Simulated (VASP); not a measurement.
# MnSe (Fm-3m) in VASP: band structure with PBEsol

Aim: the band structure of MnSe with PBEsol.

All numbers are computed with VASP 6.6.1; they aren't measurements. Logs are shortened: lines on timing, memory, paths and dates and some standing lists are left out, and cuts for length are marked.

## (1) The crystal as given

It takes space group Fm-3m (No. 225, cubic). Conventional cell: a = 4.883 Å, b = 4.883 Å, c = 4.883 Å, α = 90.00°, β = 90.00°, γ = 90.00°. Mn (site symmetry m-3m) has 6 Se at 2.44 Å as nearest neighbours. Se (site symmetry m-3m) is surrounded by 6 Mn at 2.44 Å.

## (2) Band structure, PBEsol

Input file INCAR:

```
PREC     = Accurate       # precision mode
ENCUT    = 520            # plane-wave cutoff, eV
EDIFF    = 1E-7           # SCF threshold, eV
ISMEAR   = 0              # smearing method
SIGMA    = 0.02           # smearing width, eV
LREAL    = F              # projectors in reciprocal space
LASPH    = T              # aspherical terms in the spheres
NELM     = 80             # most SCF steps
ALGO     = Normal         # electronic algorithm
ISIF     = 2              # what is computed and relaxed
LWAVE    = F              # write WAVECAR
LCHARG   = F              # write CHGCAR
LMAXMIX  = 4              # l up to which the mixer works
GGA      = PS             # functional
```

Input file KPOINTS:

```
Automatic mesh
0
Gamma
  10 10 10
```

Input file POSCAR:

```
MnSe                                    
1.0
   -0.0000000000      2.4414438339      2.4414438339
    2.4414438339      0.0000000000      2.4414438339
    2.4414438339      2.4414438339      0.0000000000
  Mn              Se            
     1     1
Direct
     0.0000000000000000    0.0000000000000000    0.0000000000000000
     0.5000000000000000    0.5000000000000000    0.5000000000000000
```

Input file KPOINTS_OPT:

```
path GXWKGLUWLK,UX
20
line-mode
reciprocal
 0.0000000000  0.0000000000  0.0000000000  G
 0.5000000000  0.0000000000  0.5000000000  X

 0.5000000000  0.0000000000  0.5000000000  X
 0.5000000000  0.2500000000  0.7500000000  W

 0.5000000000  0.2500000000  0.7500000000  W
 0.3750000000  0.3750000000  0.7500000000  K

 0.3750000000  0.3750000000  0.7500000000  K
 0.0000000000  0.0000000000  0.0000000000  G

 0.0000000000  0.0000000000  0.0000000000  G
 0.5000000000  0.5000000000  0.5000000000  L

 0.5000000000  0.5000000000  0.5000000000  L
 0.6250000000  0.2500000000  0.6250000000  U

 0.6250000000  0.2500000000  0.6250000000  U
 0.5000000000  0.2500000000  0.7500000000  W

 0.5000000000  0.2500000000  0.7500000000  W
 0.5000000000  0.5000000000  0.5000000000  L

 0.5000000000  0.5000000000  0.5000000000  L
 0.3750000000  0.3750000000  0.7500000000  K

 0.6250000000  0.2500000000  0.6250000000  U
 0.5000000000  0.0000000000  0.5000000000  X
```

Potentials or basis: VASP PAW PBE potentials, release 64 (Mn_pv, Se).

Run with:

```sh
$ cat potpaw_PBE.64/Mn_pv/POTCAR potpaw_PBE.64/Se/POTCAR > POTCAR
$ mpirun -np 1 vasp_std > vasp.out
```

OUTCAR:

```text
PREC = Accurate
   ENCUT = 520
   EDIFF = 1E-7
   ISMEAR = 0
   LREAL = F
   LASPH = T
   NELM = 80
   ISIF = 2
   GGA = PS

 ion  position               nearest neighbor table
   1  0.000  0.000  0.000-   2 2.44   2 2.44   2 2.44   2 2.44   2 2.44   2 2.44
   2  0.500  0.500  0.500-   1 2.44   1 2.44   1 2.44   1 2.44   1 2.44   1 2.44

  LATTYP: Found a face centered cubic cell.
 ALAT       =     4.8828876678

  Lattice vectors:

 A1 = (   0.0000000000,   2.4414438339,   2.4414438339)
 A2 = (   2.4414438339,   0.0000000000,   2.4414438339)
 A3 = (   2.4414438339,   2.4414438339,   0.0000000000)

Analysis of symmetry for initial positions (statically):
=====================================================================
 Subroutine PRICEL returns:
 Original cell was already a primitive cell.

 Routine SETGRP: Setting up the symmetry group for a
 face centered cubic supercell.

 Subroutine GETGRP returns: Found 48 space group operations
 (whereof 48 operations were pure point group operations)
 out of a pool of 48 trial point group operations.

The static configuration has the point symmetry O_h .

Analysis of symmetry for dynamics (positions and initial velocities):
=====================================================================
 Subroutine PRICEL returns:
 Original cell was already a primitive cell.

 Routine SETGRP: Setting up the symmetry group for a
 face centered cubic supercell.

 Subroutine GETGRP returns: Found 48 space group operations
 (whereof 48 operations were pure point group operations)
 out of a pool of 48 trial point group operations.

The dynamic configuration has the point symmetry O_h .

 Subroutine INISYM returns: Found 48 space group operations
 (whereof 48 operations are pure point group operations),
 and found     1 'primitive' translations

----------------------------------------------------------------------------------------

                                     Primitive cell

  volume of cell :      29.1052

  direct lattice vectors                    reciprocal lattice vectors
     0.000000000  2.441443834  2.441443834    -0.204796847  0.204796847  0.204796847
     2.441443834  0.000000000  2.441443834     0.204796847 -0.204796847  0.204796847
     2.441443834  2.441443834  0.000000000     0.204796847  0.204796847 -0.204796847

  length of vectors
     3.452722982  3.452722982  3.452722982     0.354718545  0.354718545  0.354718545

  position of ions in fractional coordinates (direct lattice)
     0.000000000  0.000000000  0.000000000
     0.500000000  0.500000000  0.500000000

  ion indices of the primitive-cell ions
   primitive index   ion index
                 1           1
                 2           2

----------------------------------------------------------------------------------------

 KPOINTS: Automatic mesh

Automatic generation of k-mesh.
 Grid dimensions read from file:
 generate k-points for:   10   10   10

 Generating k-lattice:

  Cartesian coordinates                     Fractional coordinates (reciprocal lattice)
    -0.020479685  0.020479685  0.020479685     0.100000000  0.000000000  0.000000000
     0.020479685 -0.020479685  0.020479685     0.000000000  0.100000000  0.000000000
     0.020479685  0.020479685 -0.020479685     0.000000000  0.000000000  0.100000000

  Length of vectors
     0.035471854  0.035471854  0.035471854

  Shift w.r.t. Gamma in fractional coordinates (k-lattice)
     0.000000000  0.000000000  0.000000000

 Subroutine IBZKPT returns following result:
 ===========================================

 Found     47 irreducible k-points:

 Following reciprocal coordinates:
            Coordinates               Weight
  0.000000  0.000000  0.000000      1.000000
  0.100000  0.000000  0.000000      8.000000
  0.200000  0.000000  0.000000      8.000000
  0.300000  0.000000  0.000000      8.000000
  0.400000  0.000000  0.000000      8.000000
  0.500000  0.000000  0.000000      4.000000
[... 16 lines left out ...]
  0.300000  0.300000  0.000000      6.000000
  0.400000  0.300000  0.000000     24.000000
 [... further k-points ...]
   k-points           NKPTS =     47   k-points in BZ     NKDIM =     47   number of bands    NBANDS=     13
   number of dos      NEDOS =    301   number of ions     NIONS =      2
   total plane-waves  NPLWV =  21952
   dimension x,y,z NGX =    28 NGY =   28 NGZ =   28
   dimension x,y,z NGXF=    56 NGYF=   56 NGZF=   56
   ions per type =               1   1
   NGX,Y,Z   is equivalent  to a cutoff of  13.48, 13.48, 13.48 a.u.
   NGXF,Y,Z  is equivalent  to a cutoff of  26.96, 26.96, 26.96 a.u.
 SYSTEM =  unknown system
   PREC   = accura    normal or accurate (medium, high low for compatibility)
   ISTART =      0    job   : 0-new  1-cont  2-samecut
   ICHARG =      2    charge: 1-file 2-atom 10-const
   ISPIN  =      1    spin polarized calculation?
   LNONCOLLINEAR =      F non collinear calculations
   LSORBIT =      F    spin-orbit coupling
   LASPH  =      T    aspherical Exc in radial PAW
   ENCUT  =  520.0 eV  38.22 Ry    6.18 a.u.   6.42  6.42  6.42*2*pi/ulx,y,z
   NELM   =     80;   NELMIN=  2; NELMDL= -5     # of ELM steps
   EDIFF  = 0.1E-06   stopping-criterion for ELM
   LREAL  =      F    real-space projection
   EDIFFG = 0.1E-05   stopping-criterion for IOM
   NSW    =      0    number of steps for IOM
   IBRION =     -1    ionic relax: 0-MD 1-quasi-New 2-CG
   NFREE  =      0    steps in history (QN), initial steepest desc. (CG)
   ISIF   =      2    stress and relaxation
   ISYM   =      2    0-nonsym 1-usesym 2-fastsym
   POTIM  = 0.5000    time-step for ionic-motion
   TEBEG  =    0.0;   TEEND  =   0.0 temperature during run
   PSTRESS=    0.0 pullay stress
   NELECT =      19.0000    total number of electrons
   NUPDOWN=      -1.0000    fix difference up-down
   EMIN   =  10.00;   EMAX   =-10.00  energy-range for DOS
   EFERMI =   0.00;   METHOD = LEGACY
   ISMEAR =     0;   SIGMA  =   0.02  broadening in eV -4-tet -1-fermi 0-gaus
   EFERMI_NEDOS =   21; number of points for ismear=-14 and -15
   IALGO  =     38    algorithm
   IMIX   =      4    mixing-type and parameters
     AMIX     =   0.40;   BMIX     =  1.00
     AMIX_MAG =   1.60;   BMIX_MAG =  1.00
  volume/ion in A,a.u.               =      14.55        98.21
  Fermi-wavevector in a.u.,A,eV,Ry     =   1.420156  2.683705 27.440804  2.016842
  Thomas-Fermi vector in A             =   2.541101
   LORBIT       =      0    0 simple, 1 ext, 2 COOP (PROOUT), +10 PAW based schemes
   GGA     = PS    functional components
   LHFCALC =     F    Hartree Fock is set to
   AEXX    =    0.0000 exact exchange contribution
   IVDW    =     0    specifies the selected vdW correction
   LEPSILON=     F    determine dielectric tensor
   LRPA    =     F    only Hartree local field effects (RPA)
 non-spin polarized calculation
 Gauss-broadening in eV      SIGMA  =   0.02
  energy-cutoff  :      520.00
  volume of cell :       29.11
 maximum number of plane-waves:       801
 NGX is ok and might be reduce to    28
   NGX = 13   NGY = 13   NGZ = 13

 number of electron      19.0000003 magnetization

 Free energy of the ion-electron system (eV)
  ---------------------------------------------------
  ext. energy  EPLUGINS =         0.00000000
  ---------------------------------------------------
  free energy    TOTEN  =       -12.78795037 eV

  energy without entropy =      -12.78479718  energy(sigma->0) =      -12.78637377

 E-fermi :   8.6781     XC(G=0): -12.2023

 val. band max:        8.6777411202   @ k =  -0.4000   0.4000   0.2000
 cond. band min:       8.6811212299   @ k =   0.5000   0.2000   0.1000
 fundamental gap:      0.0033801097
 Fermi energy:         8.6781416595

 k-point     1 :       0.0000    0.0000    0.0000
  band No.  band energies     occupation
      1     -38.9521      2.00000
      2     -38.9521      2.00000
      3     -38.9521      2.00000
      4      -7.7505      2.00000
      5       7.2236      2.00000
      6       7.2237      2.00000
      7       7.2237      2.00000
      8       7.3929      2.00000
      9       7.3929      2.00000
     10       7.5642      2.00000
     11       7.5642      2.00000
     12       7.5642      2.00000
     13      13.3968      0.00000

 k-point     2 :       0.1000    0.0000    0.0000
  band No.  band energies     occupation
      1     -38.9549      2.00000
      2     -38.9524      2.00000
      3     -38.9524      2.00000
      4      -7.6071      2.00000
      5       6.0549      2.00000
      6       6.3587      2.00000
      7       6.3587      2.00000
      8       7.3414      2.00000
      9       7.3414      2.00000
     10       7.9155      2.00000
     11       8.6680      1.52873
     12       8.6680      1.52857
     13      14.1231      0.00000

 k-point     3 :       0.2000    0.0000    0.0000
  band No.  band energies     occupation
      1     -38.9621      2.00000
      2     -38.9531      2.00000
      3     -38.9531      2.00000
      4      -7.1964      2.00000
      5       4.2163      2.00000
      6       5.4401      2.00000
      7       5.4401      2.00000
      8       7.5861      2.00000
      9       7.5861      2.00000
     10       8.1147      2.00000
     11       9.8580      0.00000
     12       9.8580      0.00000
     13      14.6218      0.00000
[... 305 lines left out ...]
 k-point    23 :       0.3000    0.3000    0.0000
  band No.  band energies     occupation
      1     -38.9684      2.00000
      2     -38.9590      2.00000
      3     -38.9590      2.00000
      4      -6.3494      2.00000
      5       2.4670      2.00000
      6       5.3617      2.00000
      7       5.3617      2.00000
      8       6.3380      2.00000
      9       7.7196      2.00000
     10       8.9399      0.00000
     11       8.9399      0.00000
     12       9.8561      0.00000
     13      13.0700      0.00000

 k-point    24 :       0.4000    0.3000    0.0000
  band No.  band energies     occupation
      1     -38.9723      2.00000
      2     -38.9608      2.00000
      3     -38.9600      2.00000
      4      -5.9608      2.00000
      5       2.0229      2.00000
      6       4.5531      2.00000
      7       5.0543      2.00000
      8       6.6583      2.00000
      9       8.0294      2.00000
     10       8.8059      0.00000
     11       8.9361      0.00000
     12       9.9842      0.00000
     13      12.4272      0.00000

 [... further k-points ...]

------------------------ aborting loop because EDIFF is reached ----------------------------------------

  FORCE on cell =-STRESS in cart. coord.  units (eV):
  Direction    XX          YY          ZZ          XY          YZ          ZX
  --------------------------------------------------------------------------------------
  -------------------------------------------------------------------------------------
  Total        0.0029185      0.0029185      0.0029185     -0.0000000      0.0000000      0.0000000
  in kB        0.1606575      0.1606575      0.1606575     -0.0000000      0.0000000      0.0000000
  external PRESSURE =       0.1606575 kB  Pullay stress =       0.0000000 kB

 VOLUME and BASIS-vectors are now :
 -----------------------------------------------------------------------------
  energy-cutoff  :      520.00
  volume of cell :       29.11
      direct lattice vectors                 reciprocal lattice vectors
     0.000000000  2.441443834  2.441443834    -0.204796847  0.204796847  0.204796847
     2.441443834  0.000000000  2.441443834     0.204796847 -0.204796847  0.204796847
     2.441443834  2.441443834  0.000000000     0.204796847  0.204796847 -0.204796847

 POSITION                                       TOTAL-FORCE (eV/Angst)
 -----------------------------------------------------------------------------------
      0.00000      0.00000      0.00000         0.000000      0.000000     -0.000000
      2.44144      2.44144      2.44144        -0.000000     -0.000000      0.000000
 -----------------------------------------------------------------------------------
    total drift:                               -0.000000      0.000000      0.000000

  FREE ENERGIE OF THE ION-ELECTRON SYSTEM (eV)
  ---------------------------------------------------
  free  energy   TOTEN  =       -12.7879503663 eV

  energy  without entropy=      -12.7847971760  energy(sigma->0) =      -12.78637377
```

It took 28 s on 1 thread of Intel Xeon 6975P-C (Granite Rapids), shared host; peak memory 0.18 GiB.

What came out:

- Free energy: -12.7880 eV
- Pressure: 0.0 GPa
- Band gap along the path: none (metal or under the smearing width)

Levels at the corners of the path, in eV from the Fermi level:
| point | band 5 | band 6 | band 7 | band 8 | band 9 | band 10 | band 11 | band 12 | band 13 |
| --- | --- | --- | --- | --- | --- | --- | --- | --- | --- |
| Γ | -1.45 | -1.45 | -1.45 | -1.29 | -1.29 | -1.11 | -1.11 | -1.11 | 4.72 |
| X | -7.05 | -3.60 | -3.60 | -2.75 | -0.78 | -0.01 | -0.01 | 0.52 | 2.52 |
| X | -7.05 | -3.60 | -3.60 | -2.75 | -0.78 | -0.01 | -0.01 | 0.52 | 2.52 |
| W | -6.06 | -6.06 | -5.27 | -0.39 | -0.39 | -0.01 | -0.01 | 0.34 | 7.24 |
| W | -6.06 | -6.06 | -5.27 | -0.39 | -0.39 | -0.01 | -0.01 | 0.34 | 7.24 |
| K | -6.56 | -6.11 | -4.18 | -1.26 | -0.18 | 0.12 | 0.35 | 0.74 | 4.40 |
| K | -6.56 | -6.11 | -4.18 | -1.26 | -0.18 | 0.12 | 0.35 | 0.74 | 4.40 |
| Γ | -1.45 | -1.45 | -1.45 | -1.29 | -1.29 | -1.11 | -1.11 | -1.11 | 4.72 |
| Γ | -1.45 | -1.45 | -1.45 | -1.29 | -1.29 | -1.11 | -1.11 | -1.11 | 4.72 |
| L | -8.21 | -4.50 | -4.50 | -0.32 | -0.32 | 0.10 | 3.46 | 3.46 | 3.50 |
| L | -8.21 | -4.50 | -4.50 | -0.32 | -0.32 | 0.10 | 3.46 | 3.46 | 3.50 |
| U | -6.56 | -6.11 | -4.18 | -1.26 | -0.18 | 0.12 | 0.35 | 0.74 | 4.40 |
| U | -6.56 | -6.11 | -4.18 | -1.26 | -0.18 | 0.12 | 0.35 | 0.74 | 4.40 |
| W | -6.06 | -6.06 | -5.27 | -0.39 | -0.39 | -0.01 | -0.01 | 0.34 | 7.24 |
| W | -6.06 | -6.06 | -5.27 | -0.39 | -0.39 | -0.01 | -0.01 | 0.34 | 7.24 |
| L | -8.21 | -4.50 | -4.50 | -0.32 | -0.32 | 0.10 | 3.46 | 3.46 | 3.50 |
| L | -8.21 | -4.50 | -4.50 | -0.32 | -0.32 | 0.10 | 3.46 | 3.46 | 3.50 |
| K | -6.56 | -6.11 | -4.18 | -1.26 | -0.18 | 0.12 | 0.35 | 0.74 | 4.40 |
| U | -6.56 | -6.11 | -4.18 | -1.26 | -0.18 | 0.12 | 0.35 | 0.74 | 4.40 |
| X | -7.05 | -3.60 | -3.60 | -2.75 | -0.78 | -0.01 | -0.01 | 0.52 | 2.52 |

Caveat: the PAW data sets were made with another functional, which shifts forces and pressure a little; the run has no spin polarisation; semilocal functionals often make such compounds metallic where correlation or magnetic order opens a gap, which also shifts bond lengths.
